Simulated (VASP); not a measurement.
# YZn (Fm-3m) in VASP: a series of runs

Runs on YZn. Level: r2SCAN. Tasks: relaxation of cell and atoms.

Everything below comes from runs of VASP 6.6.1. Logs are shortened: lines on timing, memory, paths and dates and some standing lists are left out, and cuts for length are marked.

## 1. The cell of the first run

Symmetry: Fm-3m, No. 225, cubic system. Conventional cell: a = 5.926 Å, b = 5.926 Å, c = 5.926 Å, α = 90.00°, β = 90.00°, γ = 90.00°. Within 3.9 Å of Y (site symmetry m-3m) lie 6 Zn at 2.96 Å. Within 3.9 Å of Zn (site symmetry m-3m) lie 6 Y at 2.96 Å.

## 2. Relaxation of cell and atoms, r2SCAN

Contents of POSCAR:

```
YZn
1.0
    0.0000000000      2.9629870000      2.9629870000
    2.9629870000      0.0000000000      2.9629870000
    2.9629870000      2.9629870000      0.0000000000
Y Zn
1 1
Direct
    0.0000000000      0.0000000000      0.0000000000
    0.5000000000      0.5000000000      0.5000000000
```

Contents of INCAR.step1:

```
PREC = Accurate ; ENCUT = 550
ISMEAR = -1 ; SIGMA = 0.05
LREAL = F ; LASPH = T
NELM = 120 ; GGA = PE
ALGO = Normal ; EDIFF = 1E-5
LWAVE = T ; LCHARG = F
GGA_COMPAT = F ; IBRION = 2
ISIF = 3 ; EDIFFG = -0.005
NELMIN = 4 ; NSW = 100
```

Contents of INCAR.step2:

```
PREC = Accurate ; ENCUT = 550
EDIFF = 1E-7 ; ISMEAR = -1
SIGMA = 0.05 ; LREAL = F
LASPH = T ; NELM = 120
ALGO = Normal ; ISIF = 3
LWAVE = F ; LCHARG = F
METAGGA = R2SCAN ; LMIXTAU = T
IBRION = 2 ; NSW = 60
EDIFFG = -0.01 ; ISTART = 1
GGA_COMPAT = F ; NELMIN = 4
```

Contents of KPOINTS:

```
Automatic mesh
0
Gamma
  8 8 8
```

Potentials or basis: VASP PAW PBE potentials, release 64 (Y_sv, Zn).

The run is started by

```sh
> cat potpaw_PBE.64/Y_sv/POTCAR potpaw_PBE.64/Zn/POTCAR > POTCAR
> cp INCAR.step1 INCAR
> mpirun -np 1 vasp_std > vasp.out
> cp INCAR.step2 INCAR
> mpirun -np 1 vasp_std > vasp.out
```

OUTCAR:

```text
PREC = Accurate
   ENCUT = 550
   EDIFF = 1E-7
   ISMEAR = -1
   LREAL = F
   LASPH = T
   NELM = 120
   ISIF = 3
   METAGGA = R2SCAN
   IBRION = 2
   NSW = 60
   EDIFFG = -0.01
   ISTART = 1
   NELMIN = 4

 ion  position               nearest neighbor table
   1  0.000  0.000  0.000-   2 2.96   2 2.96   2 2.96   2 2.96   2 2.96   2 2.96
   2  0.500  0.500  0.500-   1 2.96   1 2.96   1 2.96   1 2.96   1 2.96   1 2.96

  LATTYP: Found a face centered cubic cell.
 ALAT       =     5.9259740000

  Lattice vectors:

 A1 = (   0.0000000000,   2.9629870000,   2.9629870000)
 A2 = (   2.9629870000,   0.0000000000,   2.9629870000)
 A3 = (   2.9629870000,   2.9629870000,   0.0000000000)

Analysis of symmetry for initial positions (statically):
=====================================================================
 Subroutine PRICEL returns:
 Original cell was already a primitive cell.

 Routine SETGRP: Setting up the symmetry group for a
 face centered cubic supercell.

 Subroutine GETGRP returns: Found 48 space group operations
 (whereof 48 operations were pure point group operations)
 out of a pool of 48 trial point group operations.

The static configuration has the point symmetry O_h .

Analysis of symmetry for dynamics (positions and initial velocities):
=====================================================================
 Subroutine PRICEL returns:
 Original cell was already a primitive cell.

 Routine SETGRP: Setting up the symmetry group for a
 face centered cubic supercell.

 Subroutine GETGRP returns: Found 48 space group operations
 (whereof 48 operations were pure point group operations)
 out of a pool of 48 trial point group operations.

The dynamic configuration has the point symmetry O_h .

 Subroutine INISYM returns: Found 48 space group operations
 (whereof 48 operations are pure point group operations),
 and found     1 'primitive' translations

----------------------------------------------------------------------------------------

                                     Primitive cell

  volume of cell :      52.0259

  direct lattice vectors                    reciprocal lattice vectors
     0.000000000  2.962987000  2.962987000    -0.168748631  0.168748631  0.168748631
     2.962987000  0.000000000  2.962987000     0.168748631 -0.168748631  0.168748631
     2.962987000  2.962987000  0.000000000     0.168748631  0.168748631 -0.168748631

  length of vectors
[... 104 lines left out ...]
  Fermi-wavevector in a.u.,A,eV,Ry     =   1.247128  2.356730 21.161526  1.555328
  Thomas-Fermi vector in A             =   2.381274
   LORBIT       =      0    0 simple, 1 ext, 2 COOP (PROOUT), +10 PAW based schemes
   METAGGA = R2SCAN    functional components
   LHFCALC =     F    Hartree Fock is set to
   AEXX    =    0.0000 exact exchange contribution
   IVDW    =     0    specifies the selected vdW correction
   LEPSILON=     F    determine dielectric tensor
   LRPA    =     F    only Hartree local field effects (RPA)
 conjugate gradient relaxation of ions
 non-spin polarized calculation
  energy-cutoff  :      550.00
  volume of cell :       52.03
 maximum number of plane-waves:      1540
   NGX = 17   NGY = 17   NGZ = 17

--------------------------------------- Ionic step        1  -------------------------------------------

 number of electron      22.9999986 magnetization

 Free energy of the ion-electron system (eV)
  ---------------------------------------------------
  ext. energy  EPLUGINS =         0.00000000
  ---------------------------------------------------
  free energy    TOTEN  =       -29.41997801 eV

  energy without entropy =      -29.40835518  energy(sigma->0) =      -29.41416659

------------------------ aborting loop because EDIFF is reached ----------------------------------------

  FORCE on cell =-STRESS in cart. coord.  units (eV):
  Direction    XX          YY          ZZ          XY          YZ          ZX
  --------------------------------------------------------------------------------------
  -------------------------------------------------------------------------------------
  Total       -0.2766664     -0.2766664     -0.2766664     -0.0000000      0.0000000     -0.0000000
  in kB       -8.5201617     -8.5201617     -8.5201617     -0.0000000      0.0000000     -0.0000000
  external PRESSURE =      -8.5201617 kB  Pullay stress =       0.0000000 kB
[... 59 lines left out ...]
--------------------------------------- Ionic step        3  -------------------------------------------

 number of electron      22.9999992 magnetization

 Free energy of the ion-electron system (eV)
  ---------------------------------------------------
  ext. energy  EPLUGINS =         0.00000000
  ---------------------------------------------------
  free energy    TOTEN  =       -29.42227526 eV

  energy without entropy =      -29.41077685  energy(sigma->0) =      -29.41652606

 E-fermi :   2.4454     XC(G=0): -10.5585

 val. band max:        2.4124906620   @ k =   0.5000   0.1250   0.0000
 cond. band min:       2.4626336863   @ k =  -0.2500   0.5000   0.2500
 fundamental gap:      0.0501430242
 Fermi energy:         2.4454318871

 k-point     1 :       0.0000    0.0000    0.0000
  band No.  band energies     occupation
      1     -42.0057      2.00000
      2     -21.2570      2.00000
      3     -21.2570      2.00000
      4     -21.2570      2.00000
      5      -5.1587      2.00000
      6      -5.1587      2.00000
      7      -5.0786      2.00000
      8      -5.0786      2.00000
      9      -5.0786      2.00000
     10      -4.4810      2.00000
     11       4.2982      0.00000
     12       4.2982      0.00000
     13       4.2982      0.00000
     14       5.3770      0.00000
[... 401 lines left out ...]
      2     -21.3860      2.00000
      3     -21.3157      2.00000
      4     -21.2918      2.00000
      5      -5.0862      2.00000
      6      -5.0562      2.00000
      7      -5.0453      2.00000
      8      -5.0238      2.00000
      9      -4.9821      2.00000
     10      -1.4637      2.00000
     11       0.2907      2.00000
     12       2.0985      1.99806
     13       2.9128      0.00017
     14       5.9413      0.00000
     15       6.1860      0.00000

 [... further k-points ...]

------------------------ aborting loop because EDIFF is reached ----------------------------------------

  FORCE on cell =-STRESS in cart. coord.  units (eV):
  Direction    XX          YY          ZZ          XY          YZ          ZX
  --------------------------------------------------------------------------------------
  -------------------------------------------------------------------------------------
  Total        0.0081530      0.0081530      0.0081530      0.0000000      0.0000000     -0.0000000
  in kB        0.2551286      0.2551286      0.2551286      0.0000000      0.0000000     -0.0000000
  external PRESSURE =       0.2551286 kB  Pullay stress =       0.0000000 kB
[... 17 lines left out ...]
  FREE ENERGIE OF THE ION-ELECTRON SYSTEM (eV)
  ---------------------------------------------------
  free  energy   TOTEN  =       -29.4222752623 eV

  energy  without entropy=      -29.4107768486  energy(sigma->0) =      -29.41652606

 reached required accuracy - stopping structural energy minimisation
```

OUTCAR.step1:

```text
PREC = Accurate
   ENCUT = 550
   ISMEAR = -1
   LREAL = F
   LASPH = T
   NELM = 120
   GGA = PE
[... 702 lines left out ...]
      0.00000      0.00000      0.00000         0.000000      0.000000     -0.000000
      2.95917      2.95917      2.95917        -0.000000      0.000000      0.000000
 -----------------------------------------------------------------------------------
    total drift:                                0.000000     -0.000000      0.000000

  FREE ENERGIE OF THE ION-ELECTRON SYSTEM (eV)
  ---------------------------------------------------
  free  energy   TOTEN  =        -7.7381890824 eV

  energy  without entropy=       -7.7235295310  energy(sigma->0) =       -7.73085931

 reached required accuracy - stopping structural energy minimisation
```

It took 2.9 min on 1 thread of Intel Xeon Platinum 8559C (Emerald Rapids), shared host; peak memory 0.22 GiB.

Results:

```yaml
Free_energy: -29.4223 eV
Relaxed_volume: 25.60 Å³/atom
Relaxed_cell: a = 4.168 Å, b = 4.168 Å, c = 4.168 Å, α = 60.00°, β = 60.00°, γ = 60.00°
Space_group_after_relaxing_to_0.1_Å: Fm-3m (No. 225)
Energy_gained_by_relaxing: 1.1 meV/atom
Ionic_steps: 3
Pressure_after_relaxing: 0.0 GPa
Band_gap_on_the_k_mesh: zero (an odd number of electrons rules out a gap without spin polarisation)
```

The path:
| step | energy change (eV) | largest force (eV/Å) | pressure (GPa) | volume (Å³) |
| --- | --- | --- | --- | --- |
| 1 | 0.0000 | 0.0000 | -0.85 | 52.03 |
| 2 | -0.0021 | 0.0000 | 0.26 | 50.99 |
| 3 | -0.0023 | 0.0000 | 0.03 | 51.20 |

Final structure:
```cif
data_structure
_symmetry_space_group_name_H-M 'P 1'
_symmetry_Int_Tables_number 1
_cell_length_a 4.1680
_cell_length_b 4.1680
_cell_length_c 4.1680
_cell_angle_alpha 60.000
_cell_angle_beta 60.000
_cell_angle_gamma 60.000
_cell_volume 51.20
loop_
_atom_site_label
_atom_site_type_symbol
_atom_site_fract_x
_atom_site_fract_y
_atom_site_fract_z
_atom_site_occupancy
Y1 Y 0.00000 0.00000 0.00000 1
Zn1 Zn 0.50000 0.50000 0.50000 1
```

Levels at points of the mesh, in eV from the Fermi level:
```
           k point  band 9  band 10  band 11  band 12  band 13  band 14
(0.00, 0.00, 0.00)   -7.52    -6.93     1.85     1.85     1.85     2.93
(0.50, 0.00, 0.00)   -7.44    -3.82    -2.91     0.17     0.17     3.79
(0.50, 0.50, 0.00)   -7.41    -4.47    -1.10     0.08     2.48     2.48
```

Caveat: the PAW data sets were made with another functional, which shifts forces and pressure a little.

## 3. Relaxation of cell and atoms, r2SCAN, target pressure 2 GPa, at which the enthalpy is minimised

POSCAR is that of step 2.

Contents of INCAR.step1:

```
SYSTEM = YZn
ALGO = Normal
EDIFF = 1E-5
EDIFFG = -0.005
ENCUT = 550
GGA = PE
GGA_COMPAT = .False.
IBRION = 2
ISIF = 3
ISMEAR = -1
LASPH = .True.
LCHARG = .False.
LREAL = .False.
LWAVE = .True.
NELM = 120
NELMIN = 4
NSW = 100
PREC = Accurate
SIGMA = 0.05
```

Contents of INCAR.step2:

```
SYSTEM = YZn
ALGO = Normal
EDIFF = 1E-7
EDIFFG = -0.01
ENCUT = 550
GGA_COMPAT = .False.
IBRION = 2
ISIF = 3
ISMEAR = -1
ISTART = 1
LASPH = .True.
LCHARG = .False.
LMIXTAU = .True.
LREAL = .False.
LWAVE = .False.
METAGGA = R2SCAN
NELM = 120
NELMIN = 4
NSW = 60
PREC = Accurate
PSTRESS = 20.0
SIGMA = 0.05
```

Contents of KPOINTS:

```
k-points
0
Gamma
  8 8 8
  0 0 0
```

Potentials or basis: VASP PAW PBE potentials, release 64 (Y_sv, Zn).

The run is started by

```sh
> cat potpaw_PBE.64/Y_sv/POTCAR potpaw_PBE.64/Zn/POTCAR > POTCAR
> cp INCAR.step1 INCAR
> mpirun -np 1 vasp_std > vasp.out
> cp INCAR.step2 INCAR
> mpirun -np 1 vasp_std > vasp.out
```

It took 3.3 min on 1 thread of Intel Xeon Platinum 8559C (Emerald Rapids), shared host; peak memory 0.23 GiB.

It converged, with:

* Free energy: -29.4121 eV
* Relaxed volume: 24.77 Å³/atom
* Relaxed cell: a = 4.122 Å, b = 4.122 Å, c = 4.122 Å, α = 60.00°, β = 60.00°, γ = 60.00°
* Space group after relaxing (to 0.1 Å): Fm-3m (No. 225)
* Energy change on relaxing (the run minimises the enthalpy): +3.9 meV/atom
* Ionic steps: 3
* Pressure after relaxing: 2.0 GPa
* Band gap on the k mesh: zero (an odd number of electrons rules out a gap without spin polarisation)

The path:
```csv
step,energy change (eV),largest force (eV/Å),pressure (GPa),volume (Å³)
1,0.0000,0.0000,-0.85,52.03
2,0.0230,0.0000,3.30,48.62
3,0.0078,0.0000,2.04,49.54
```

Final structure:
```
Y Zn
1.0
     0.00000    2.91496    2.91496
     2.91496    0.00000    2.91496
     2.91496    2.91496    0.00000
Y Zn
1 1
Cartesian
  0.0000 0.0000 0.0000
  2.9150 2.9150 2.9150
```

Levels at points of the mesh, in eV from the Fermi level:
```csv
k point,band 8,band 9,band 10,band 11,band 12,band 13,band 14,band 15
"(0.00, 0.00, 0.00)",-7.58,-7.58,-7.02,1.90,1.90,1.90,3.04,3.04
"(0.50, 0.00, 0.00)",-7.48,-7.48,-3.80,-2.97,0.17,0.17,3.93,3.93
"(0.50, 0.50, 0.00)",-7.45,-7.45,-4.53,-1.08,0.06,2.58,2.58,3.95
```

Caveat: the cell is relaxed towards a set pressure, so the run minimises the enthalpy, not the energy; the PAW data sets were made with another functional, which shifts forces and pressure a little.

## 4. Relaxation of cell and atoms, r2SCAN, target pressure 4 GPa, at which the enthalpy is minimised

POSCAR is that of step 3.

Contents of INCAR.step1:

```
SYSTEM = YZn
PREC = Accurate
ENCUT = 550
ISMEAR = -1
SIGMA = 0.05
LREAL = .False.
LASPH = .True.
NELM = 120
GGA = PE
ALGO = Normal
EDIFF = 1E-5
LWAVE = .True.
LCHARG = .False.
GGA_COMPAT = .False.
IBRION = 2
ISIF = 3
EDIFFG = -0.005
NELMIN = 4
NSW = 100
```

Contents of INCAR.step2:

```
SYSTEM = YZn
PREC = Accurate
ENCUT = 550
EDIFF = 1E-7
ISMEAR = -1
SIGMA = 0.05
LREAL = .False.
LASPH = .True.
NELM = 120
ALGO = Normal
ISIF = 3
LWAVE = .False.
LCHARG = .False.
METAGGA = R2SCAN
LMIXTAU = .True.
IBRION = 2
NSW = 60
EDIFFG = -0.01
PSTRESS = 40.0
ISTART = 1
GGA_COMPAT = .False.
NELMIN = 4
```

Contents of KPOINTS:

```
Automatic mesh
0
Gamma
  8 8 8
  0 0 0
```

The run is started by

```sh
> cat potpaw_PBE.64/Y_sv/POTCAR potpaw_PBE.64/Zn/POTCAR > POTCAR
> cp INCAR.step1 INCAR
> mpirun -np 1 vasp_std > vasp.out
> cp INCAR.step2 INCAR
> mpirun -np 1 vasp_std > vasp.out
```

Run time: 3.2 min. Hardware: 1 thread of Intel Xeon Platinum 8559C (Emerald Rapids), shared host; peak memory 0.22 GiB.

The run converged. Its results:

```yaml
Free_energy: -29.3856 eV
Relaxed_volume: 24.06 Å³/atom
Relaxed_cell: a = 4.083 Å, b = 4.083 Å, c = 4.083 Å, α = 60.00°, β = 60.00°, γ = 60.00°
Space_group_after_relaxing_to_0.1_Å: Fm-3m (No. 225)
Energy_change_on_relaxing_the_run_minimises_the_enthalpy: +17.2 meV/atom
Ionic_steps: 3
Pressure_after_relaxing: 4.0 GPa
Band_gap_on_the_k_mesh: zero (an odd number of electrons rules out a gap without spin polarisation)
```

The path:
```csv
step,energy change (eV),largest force (eV/Å),pressure (GPa),volume (Å³)
1,0.0000,0.0000,-0.85,52.03
2,0.0955,0.0000,7.00,46.32
3,0.0343,0.0000,4.03,48.12
```

Final structure:
```
CELL_PARAMETERS angstrom
0.00000 2.88681 2.88681
2.88681 0.00000 2.88681
2.88681 2.88681 0.00000
ATOMIC_POSITIONS crystal
Y 0.00000 0.00000 0.00000
Zn 0.50000 0.50000 0.50000
```

Levels at points of the mesh, in eV from the Fermi level:
```
           k point  band 8  band 9  band 10  band 11  band 12  band 13  band 14  band 15
(0.00, 0.00, 0.00)   -7.62   -7.62    -7.11     1.95     1.95     1.95     3.14     3.14
(0.50, 0.00, 0.00)   -7.52   -7.52    -3.78    -3.02     0.17     0.17     4.05     4.05
(0.50, 0.50, 0.00)   -7.49   -7.49    -4.58    -1.05     0.05     2.67     2.67     4.09
```

Caveat: the cell is relaxed towards a set pressure, so the run minimises the enthalpy, not the energy; the PAW data sets were made with another functional, which shifts forces and pressure a little.

## 5. The runs side by side

| cell | gap on the mesh (eV) | pressure (GPa) |
| --- | --- | --- |
| relaxed | none | 0.0 |
| relaxed to 2 GPa | none | 2.0 |
| relaxed to 4 GPa | none | 4.0 |

Alike in all rows: task relaxation of cell and atoms; level r2SCAN; potentials or basis VASP PAW PBE potentials, release 64 (Y_sv, Zn); no spin polarisation; k mesh 8 × 8 × 8; cutoff (eV) 550; smearing fermi-dirac 0.05 eV.

Caveats: the PAW data sets were made with another functional, which shifts forces and pressure a little; the cell is relaxed towards a set pressure, so the run minimises the enthalpy, not the energy (at least some runs).

Total energies depend on the potentials used, so only differences within one code and one set of settings carry meaning.
